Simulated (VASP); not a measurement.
# SrAl2H2 (P-3m1) in VASP: notebook

Runs on SrAl2H2. Level: PBEsol. Tasks: single point.

All numbers are computed with VASP 6.6.1; they aren't measurements. Logs are shortened: lines on timing, memory, paths and dates and some standing lists are left out, and cuts for length are marked.

## (1) The cell of the first run

Symmetry: P-3m1, No. 164, trigonal system. The conventional cell has a = 4.777 Å, b = 4.777 Å, c = 4.237 Å, α = 90.00°, β = 90.00°, γ = 120.00°. Within 3.7 Å of Sr (site symmetry -3m) lie 6 H at 2.79 Å and 12 Al at 3.37 to 3.59 Å. Within 2.0 Å of Al (site symmetry 3m) lie 1 H at 1.53 Å. H (site symmetry 3m) has 1 Al at 1.53 Å within 2.0 Å.

## (2) Single point, PBEsol

INCAR

```
SYSTEM = SrAl2H2
PREC = Accurate
ENCUT = 520
EDIFF = 1E-6
ISMEAR = 0
SIGMA = 0.15
LREAL = .FALSE.
LASPH = .TRUE.
NELM = 80
ALGO = Normal
ISIF = 2
LWAVE = .FALSE.
LCHARG = .TRUE.
GGA = PS
LELF = .TRUE.
LVHAR = .TRUE.
NBANDS = 17
```

KPOINTS

```
regular mesh
0
G
  12 12 12
  0 0 0
```

POSCAR

```
SrAl2H2
1.0
    4.7772085681      0.0000000000      0.0000000000
   -2.3886042840      4.1371839791      0.0000000000
    0.0000000000      0.0000000000      4.2365930182
Sr Al H
1 2 2
Direct
    0.0000000000      0.0000000000      0.0000000000
    0.3333333333      0.6666666667      0.4589000000
    0.6666666667      0.3333333333      0.5411000000
    0.3333333333      0.6666666667      0.0976000000
    0.6666666667      0.3333333333      0.9024000000
```

Potentials or basis: VASP PAW PBE potentials, release 64 (Sr_sv, Al, H).

The run is started by

```sh
$ cat potpaw_PBE.64/Sr_sv/POTCAR potpaw_PBE.64/Al/POTCAR potpaw_PBE.64/H/POTCAR > POTCAR
$ mpirun -np 1 vasp_std > vasp.out
```

OUTCAR:

```text
SYSTEM = SrAl2H2
   PREC = Accurate
   ENCUT = 520
   EDIFF = 1E-6
   ISMEAR = 0
   LREAL = .FALSE.
   LASPH = .TRUE.
   NELM = 80
   ISIF = 2
   GGA = PS

 ion  position               nearest neighbor table
   1  0.000  0.000  0.000-   4 2.79   5 2.79   4 2.79   5 2.79   5 2.79   4 2.79   2 3.37   3 3.37
                             2 3.37   3 3.37   2 3.37   3 3.37   3 3.59   2 3.59   2 3.59   3 3.59
   2  0.333  0.667  0.459-   4 1.53   3 2.78   3 2.78   3 2.78   1 3.37   1 3.37   1 3.37   1 3.59
                             1 3.59   1 3.59
   3  0.667  0.333  0.541-   5 1.53   2 2.78   2 2.78   2 2.78   1 3.37   1 3.37   1 3.37   1 3.59
                             1 3.59   1 3.59
   4  0.333  0.667  0.098-   2 1.53   1 2.79   1 2.79   1 2.79
   5  0.667  0.333  0.902-   3 1.53   1 2.79   1 2.79   1 2.79

  LATTYP: Found a hexagonal cell.
 ALAT       =     4.7772085681
 C/A-ratio  =     0.8868344260

  Lattice vectors:

 A1 = (   4.7772085681,   0.0000000000,   0.0000000000)
 A2 = (  -2.3886042840,   4.1371839791,   0.0000000000)
 A3 = (   0.0000000000,   0.0000000000,   4.2365930182)

Analysis of symmetry for initial positions (statically):
=====================================================================
 Subroutine PRICEL returns:
 Original cell was already a primitive cell.

 Routine SETGRP: Setting up the symmetry group for a
 hexagonal supercell.

 Subroutine GETGRP returns: Found 12 space group operations
 (whereof 12 operations were pure point group operations)
 out of a pool of 24 trial point group operations.

The static configuration has the point symmetry D_3d.

Analysis of symmetry for dynamics (positions and initial velocities):
=====================================================================
 Subroutine PRICEL returns:
 Original cell was already a primitive cell.

 Routine SETGRP: Setting up the symmetry group for a
 hexagonal supercell.

 Subroutine GETGRP returns: Found 12 space group operations
 (whereof 12 operations were pure point group operations)
 out of a pool of 24 trial point group operations.

The dynamic configuration has the point symmetry D_3d.

 Subroutine INISYM returns: Found 12 space group operations
 (whereof 12 operations are pure point group operations),
 and found     1 'primitive' translations

----------------------------------------------------------------------------------------

                                     Primitive cell

  volume of cell :      83.7328

  direct lattice vectors                    reciprocal lattice vectors
     4.777208568  0.000000000  0.000000000     0.209327264  0.120855152  0.000000000
    -2.388604284  4.137183979  0.000000000     0.000000000  0.241710305  0.000000000
     0.000000000  0.000000000  4.236593018     0.000000000  0.000000000  0.236038722

  length of vectors
     4.777208568  4.777208568  4.236593018     0.241710305  0.241710305  0.236038722

  position of ions in fractional coordinates (direct lattice)
     0.000000000  0.000000000  0.000000000
     0.333333333  0.666666667  0.458900000
     0.666666667  0.333333333  0.541100000
     0.333333333  0.666666667  0.097600000
     0.666666667  0.333333333  0.902400000

  ion indices of the primitive-cell ions
   primitive index   ion index
                 1           1
                 2           2
                 3           3
                 4           4
                 5           5

----------------------------------------------------------------------------------------

 KPOINTS: regular mesh

Automatic generation of k-mesh.
 Grid dimensions read from file:
 generate k-points for:   12   12   12

 Generating k-lattice:

  Cartesian coordinates                     Fractional coordinates (reciprocal lattice)
     0.017443939  0.010071263  0.000000000     0.083333333  0.000000000  0.000000000
     0.000000000  0.020142525  0.000000000     0.000000000  0.083333333  0.000000000
     0.000000000  0.000000000  0.019669893     0.000000000  0.000000000  0.083333333

  Length of vectors
     0.020142525  0.020142525  0.019669893

  Shift w.r.t. Gamma in fractional coordinates (k-lattice)
     0.000000000  0.000000000  0.000000000

 Subroutine IBZKPT returns following result:
 ===========================================

 Found    193 irreducible k-points:

 Following reciprocal coordinates:
            Coordinates               Weight
  0.000000  0.000000  0.000000      1.000000
  0.083333  0.000000  0.000000      6.000000
  0.166667  0.000000  0.000000      6.000000
  0.250000  0.000000  0.000000      6.000000
  0.333333  0.000000  0.000000      6.000000
  0.416667  0.000000  0.000000      6.000000
[... 16 lines left out ...]
  0.166667  0.000000  0.083333      6.000000
  0.000000  0.166667  0.083333      6.000000
 [... further k-points ...]
   k-points           NKPTS =    193   k-points in BZ     NKDIM =    193   number of bands    NBANDS=     17
   number of dos      NEDOS =    301   number of ions     NIONS =      5
   total plane-waves  NPLWV =  41472
   dimension x,y,z NGX =    36 NGY =   36 NGZ =   32
   dimension x,y,z NGXF=    72 NGYF=   72 NGZF=   64
   ions per type =               1   2   2
   NGX,Y,Z   is equivalent  to a cutoff of  12.53, 12.53, 12.56 a.u.
   NGXF,Y,Z  is equivalent  to a cutoff of  25.06, 25.06, 25.11 a.u.
 SYSTEM =  SrAl2H2
   PREC   = accura    normal or accurate (medium, high low for compatibility)
   ISTART =      0    job   : 0-new  1-cont  2-samecut
   ICHARG =      2    charge: 1-file 2-atom 10-const
   ISPIN  =      1    spin polarized calculation?
   LNONCOLLINEAR =      F non collinear calculations
   LSORBIT =      F    spin-orbit coupling
   LASPH  =      T    aspherical Exc in radial PAW
   ENCUT  =  520.0 eV  38.22 Ry    6.18 a.u.   8.88  8.88  7.88*2*pi/ulx,y,z
   NELM   =     80;   NELMIN=  2; NELMDL= -5     # of ELM steps
   EDIFF  = 0.1E-05   stopping-criterion for ELM
   LREAL  =      F    real-space projection
   EDIFFG = 0.1E-04   stopping-criterion for IOM
   NSW    =      0    number of steps for IOM
   IBRION =     -1    ionic relax: 0-MD 1-quasi-New 2-CG
   NFREE  =      0    steps in history (QN), initial steepest desc. (CG)
   ISIF   =      2    stress and relaxation
   ISYM   =      2    0-nonsym 1-usesym 2-fastsym
   POTIM  = 0.5000    time-step for ionic-motion
   TEBEG  =    0.0;   TEEND  =   0.0 temperature during run
   PSTRESS=    0.0 pullay stress
   NELECT =      18.0000    total number of electrons
   NUPDOWN=      -1.0000    fix difference up-down
   EMIN   =  10.00;   EMAX   =-10.00  energy-range for DOS
   EFERMI =   0.00;   METHOD = LEGACY
   ISMEAR =     0;   SIGMA  =   0.15  broadening in eV -4-tet -1-fermi 0-gaus
   EFERMI_NEDOS =   21; number of points for ismear=-14 and -15
   IALGO  =     38    algorithm
   IMIX   =      4    mixing-type and parameters
     AMIX     =   0.40;   BMIX     =  1.00
     AMIX_MAG =   1.60;   BMIX_MAG =  1.00
  volume/ion in A,a.u.               =      16.75       113.01
  Fermi-wavevector in a.u.,A,eV,Ry     =   0.980694  1.853244 13.085562  0.961762
  Thomas-Fermi vector in A             =   2.111644
   LORBIT       =      0    0 simple, 1 ext, 2 COOP (PROOUT), +10 PAW based schemes
   GGA     = PS    functional components
   LHFCALC =     F    Hartree Fock is set to
   AEXX    =    0.0000 exact exchange contribution
   IVDW    =     0    specifies the selected vdW correction
   LEPSILON=     F    determine dielectric tensor
   LRPA    =     F    only Hartree local field effects (RPA)
 non-spin polarized calculation
 Gauss-broadening in eV      SIGMA  =   0.15
  energy-cutoff  :      520.00
  volume of cell :       83.73
 maximum number of plane-waves:      2276
   NGX = 17   NGY = 17   NGZ = 15

 number of electron      18.0000000 magnetization

 Free energy of the ion-electron system (eV)
  ---------------------------------------------------
  ext. energy  EPLUGINS =         0.00000000
  ---------------------------------------------------
  free energy    TOTEN  =       -17.59063444 eV

  energy without entropy =      -17.58954824  energy(sigma->0) =      -17.59009134

 E-fermi :   4.0761     XC(G=0):  -9.1952

 val. band max:        4.0695429820   @ k =   0.0000   0.0000   0.4167
 cond. band min:       4.1444921288   @ k =   0.3333   0.0000   0.0833
 fundamental gap:      0.0749491467
 Fermi energy:         4.0760899956

 k-point     1 :       0.0000    0.0000    0.0000
  band No.  band energies     occupation
      1     -31.6735      2.00000
      2     -13.7130      2.00000
      3     -13.7130      2.00000
      4     -13.6561      2.00000
      5      -4.8218      2.00000
      6      -0.6556      2.00000
[... 9 lines left out ...]
     16       9.2455      0.00000
     17       9.2847      0.00000

 k-point     2 :       0.0833    0.0000    0.0000
  band No.  band energies     occupation
      1     -31.6733      2.00000
      2     -13.7194      2.00000
      3     -13.7141      2.00000
      4     -13.6555      2.00000
      5      -4.7594      2.00000
      6      -0.7825      2.00000
[... 9 lines left out ...]
     16       9.0093      0.00000
     17       9.3641      0.00000

 k-point     3 :       0.1667    0.0000    0.0000
  band No.  band energies     occupation
      1     -31.6728      2.00000
      2     -13.7368      2.00000
      3     -13.7173      2.00000
      4     -13.6537      2.00000
      5      -4.5773      2.00000
      6      -1.1062      2.00000
[... 9 lines left out ...]
     16       8.6795      0.00000
     17       9.6370      0.00000

 k-point     4 :       0.2500    0.0000    0.0000
  band No.  band energies     occupation
      1     -31.6721      2.00000
      2     -13.7603      2.00000
      3     -13.7217      2.00000
      4     -13.6513      2.00000
      5      -4.2904      2.00000
      6      -1.5265      2.00000
[... 9 lines left out ...]
     16       8.7196      0.00000
     17       9.7735      0.00000
[... 343 lines left out ...]
      1     -31.6729      2.00000
      2     -13.7183      2.00000
      3     -13.7131      2.00000
      4     -13.6656      2.00000
      5      -4.7017      2.00000
      6      -0.8158      2.00000
[... 9 lines left out ...]
     16       8.8881      0.00000
     17       8.9185      0.00000

 k-point    23 :       0.1667    0.0000    0.0833
  band No.  band energies     occupation
      1     -31.6724      2.00000
      2     -13.7356      2.00000
      3     -13.7163      2.00000
      4     -13.6636      2.00000
      5      -4.5203      2.00000
      6      -1.1244      2.00000
[... 9 lines left out ...]
     16       8.6460      0.00000
     17       9.4063      0.00000

 k-point    24 :       0.0000    0.1667    0.0833
  band No.  band energies     occupation
      1     -31.6724      2.00000
      2     -13.7356      2.00000
      3     -13.7163      2.00000
      4     -13.6636      2.00000
      5      -4.5226      2.00000
      6      -1.1056      2.00000
[... 9 lines left out ...]
     16       8.9071      0.00000
     17       9.2257      0.00000

 [... further k-points ...]
[... 5 lines left out ...]
  --------------------------------------------------------------------------------------
  -------------------------------------------------------------------------------------
  Total       -3.2709087     -3.2709087      6.9752732     -0.0000000     -0.0000000     -0.0000000
  in kB      -62.5868674    -62.5868674    133.4676529     -0.0000000     -0.0000000     -0.0000000
  external PRESSURE =       2.7646394 kB  Pullay stress =       0.0000000 kB

 VOLUME and BASIS-vectors are now :
 -----------------------------------------------------------------------------
  energy-cutoff  :      520.00
  volume of cell :       83.73
      direct lattice vectors                 reciprocal lattice vectors
     4.777208568  0.000000000  0.000000000     0.209327264  0.120855152  0.000000000
    -2.388604284  4.137183979  0.000000000     0.000000000  0.241710305  0.000000000
     0.000000000  0.000000000  4.236593018     0.000000000  0.000000000  0.236038722

 POSITION                                       TOTAL-FORCE (eV/Angst)
 -----------------------------------------------------------------------------------
      0.00000      0.00000      0.00000         0.000000     -0.000000     -0.000000
     -0.00000      2.75812      1.94417        -0.000000     -0.000000      1.905950
      2.38860      1.37906      2.29242         0.000000      0.000000     -1.905950
     -0.00000      2.75812      0.41349         0.000000     -0.000000     -2.077379
      2.38860      1.37906      3.82310         0.000000     -0.000000      2.077379
 -----------------------------------------------------------------------------------
    total drift:                               -0.000000      0.000000     -0.000000

  FREE ENERGIE OF THE ION-ELECTRON SYSTEM (eV)
  ---------------------------------------------------
  free  energy   TOTEN  =       -17.5906344417 eV

  energy  without entropy=      -17.5895482387  energy(sigma->0) =      -17.59009134
```

It took 4.1 min on 1 thread of Intel Xeon Platinum 8259CL at 2.50GHz (Skylake/Cascade Lake), shared host; peak memory 0.41 GiB.

Results:

| Quantity | Value |
| --- | --- |
| Free energy | -17.5906 eV |
| Pressure | 0.3 GPa |
| Largest force | 2.077 eV/Å |
| Band gap on the k mesh | zero (band 9 reaches 4.30 eV, above the bottom of band 10 at 4.14 eV) |

Forces on the atoms (eV/Å):
```
Sr   0.000  0.000  0.000
Al   0.000  0.000  1.906
Al   0.000  0.000 -1.906
H    0.000  0.000 -2.077
H    0.000  0.000  2.077
```

Caveat: the PAW data sets were made with another functional, which shifts forces and pressure a little.

## (3) Single point, PBEsol

INCAR

```
SYSTEM = SrAl2H2
ALGO = Normal
EDIFF = 1E-6
ENCUT = 520
GGA = PS
ISIF = 2
ISMEAR = 0
LASPH = .TRUE.
LCHARG = .TRUE.
LELF = .TRUE.
LREAL = .FALSE.
LVHAR = .TRUE.
LWAVE = .FALSE.
NBANDS = 17
NELM = 100
PREC = Accurate
SIGMA = 0.15
```

KPOINTS

```
k-points
0
G
  12 12 12
  0 0 0
```

POSCAR, as its differences from that of step 2:

```diff
@@ -2,5 +2,5 @@
 1.0
-    4.7772085681      0.0000000000      0.0000000000
-   -2.3886042840      4.1371839791      0.0000000000
-    0.0000000000      0.0000000000      4.2365930182
+    4.2584684020      0.0000000000      0.0000000000
+   -2.1292342010      3.6879418173      0.0000000000
+    0.0000000000      0.0000000000      5.3316090081
 Sr Al H
```

Potentials or basis: VASP PAW PBE potentials, release 64 (Sr_sv, Al, H).

The run is started by

```sh
$ cat potpaw_PBE.64/Sr_sv/POTCAR potpaw_PBE.64/Al/POTCAR potpaw_PBE.64/H/POTCAR > POTCAR
$ mpirun -np 1 vasp_std > vasp.out
```

Run time: 4.3 min. Hardware: 1 thread of Intel Xeon Platinum 8259CL at 2.50GHz (Skylake/Cascade Lake), shared host; peak memory 0.41 GiB.

Results (log left out):

```
Free energy            : -17.5940 eV
Pressure               : 0.8 GPa
Largest force          : 0.790 eV/Å
Band gap on the k mesh : zero (band 9 reaches 4.75 eV, above the bottom of band 10 at 3.44 eV)
```

Forces in eV/Å, atoms in the order of the input:
```
Sr   0.000  0.000  0.000
Al   0.000  0.000 -0.680
Al   0.000  0.000  0.680
H    0.000  0.000  0.790
H    0.000  0.000 -0.790
```

Stress tensor (GPa, compression positive):
```
  6.25   0.00   0.00
  0.00   6.25   0.00
  0.00   0.00 -10.04
```

Levels at points of the mesh, in eV from the Fermi level:
```tsv
k point	band 6	band 7	band 8	band 9	band 10	band 11	band 12	band 13
(0.00, 0.00, 0.00)	-4.37	-4.00	0.13	0.13	0.44	3.32	3.32	3.60
(0.50, 0.00, 0.00)	-6.00	-3.32	-2.54	-0.71	-0.55	1.64	1.75	2.69
(0.00, 0.00, 0.50)	-6.83	-2.03	0.76	0.76	0.89	1.74	1.74	2.35
(0.50, 0.00, 0.50)	-5.31	-4.08	-3.82	-1.03	1.66	1.91	3.45	4.01
```

Caveat: the PAW data sets were made with another functional, which shifts forces and pressure a little.

## (4) Single point, PBEsol

INCAR

```
PREC     = Accurate       # precision mode
ENCUT    = 520            # plane-wave cutoff, eV
EDIFF    = 1E-7           # SCF threshold, eV
ISMEAR   = 0              # smearing method
SIGMA    = 0.15           # smearing width, eV
LREAL    = F              # projectors in reciprocal space
LASPH    = T              # aspherical terms in the spheres
NELM     = 60             # most SCF steps
ALGO     = Normal         # electronic algorithm
ISIF     = 2              # what is computed and relaxed
LWAVE    = F              # write WAVECAR
LCHARG   = F              # write CHGCAR
GGA      = PS             # functional
NBANDS   = 17             # bands
```

KPOINTS

```
regular mesh
0
Gamma
  12 12 12
```

POSCAR, as its differences from that of step 3:

```diff
@@ -2,5 +2,5 @@
 1.0
-    4.2584684020      0.0000000000      0.0000000000
-   -2.1292342010      3.6879418173      0.0000000000
-    0.0000000000      0.0000000000      5.3316090081
+    4.6528376812      0.0000000000      0.0000000000
+   -2.3264188406      4.0294756316      0.0000000000
+    0.0000000000      0.0000000000      4.4661092981
 Sr Al H
```

The run is started by

```sh
$ cat potpaw_PBE.64/Sr_sv/POTCAR potpaw_PBE.64/Al/POTCAR potpaw_PBE.64/H/POTCAR > POTCAR
$ mpirun -np 1 vasp_std > vasp.out
```

It took 5.1 min on 1 thread of Intel Xeon Platinum 8259CL at 2.50GHz (Skylake/Cascade Lake), shared host; peak memory 0.42 GiB.

Results (log left out):

| Quantity | Value |
| --- | --- |
| Free energy | -17.9977 eV |
| Pressure | -0.8 GPa |
| Largest force | 0.980 eV/Å |
| Band gap on the k mesh | zero (band 9 reaches 4.34 eV, above the bottom of band 10 at 3.97 eV) |

Forces on the atoms (eV/Å):
```
Sr   0.000  0.000  0.000
Al   0.000  0.000  0.918
Al   0.000  0.000 -0.918
H    0.000  0.000 -0.980
H    0.000  0.000  0.980
```

Stress tensor (GPa, compression positive):
```
-4.16  0.00  0.00
 0.00 -4.16  0.00
 0.00  0.00  5.82
```

Levels at points of the mesh, in eV from the Fermi level:
```tsv
k point	band 6	band 7	band 8	band 9	band 10	band 11	band 12	band 13
(0.00, 0.00, 0.00)	-4.39	-2.82	-0.82	-0.82	0.51	2.49	2.49	3.66
(0.50, 0.00, 0.00)	-6.52	-2.66	-1.49	-1.12	-0.03	2.36	2.81	2.86
(0.00, 0.00, 0.50)	-6.87	-2.61	0.33	0.33	0.85	0.85	1.22	1.66
(0.50, 0.00, 0.50)	-5.76	-4.12	-3.59	-1.44	1.31	2.68	3.54	4.43
```

Caveat: the PAW data sets were made with another functional, which shifts forces and pressure a little.

(Part 1 of 2 ends here.)
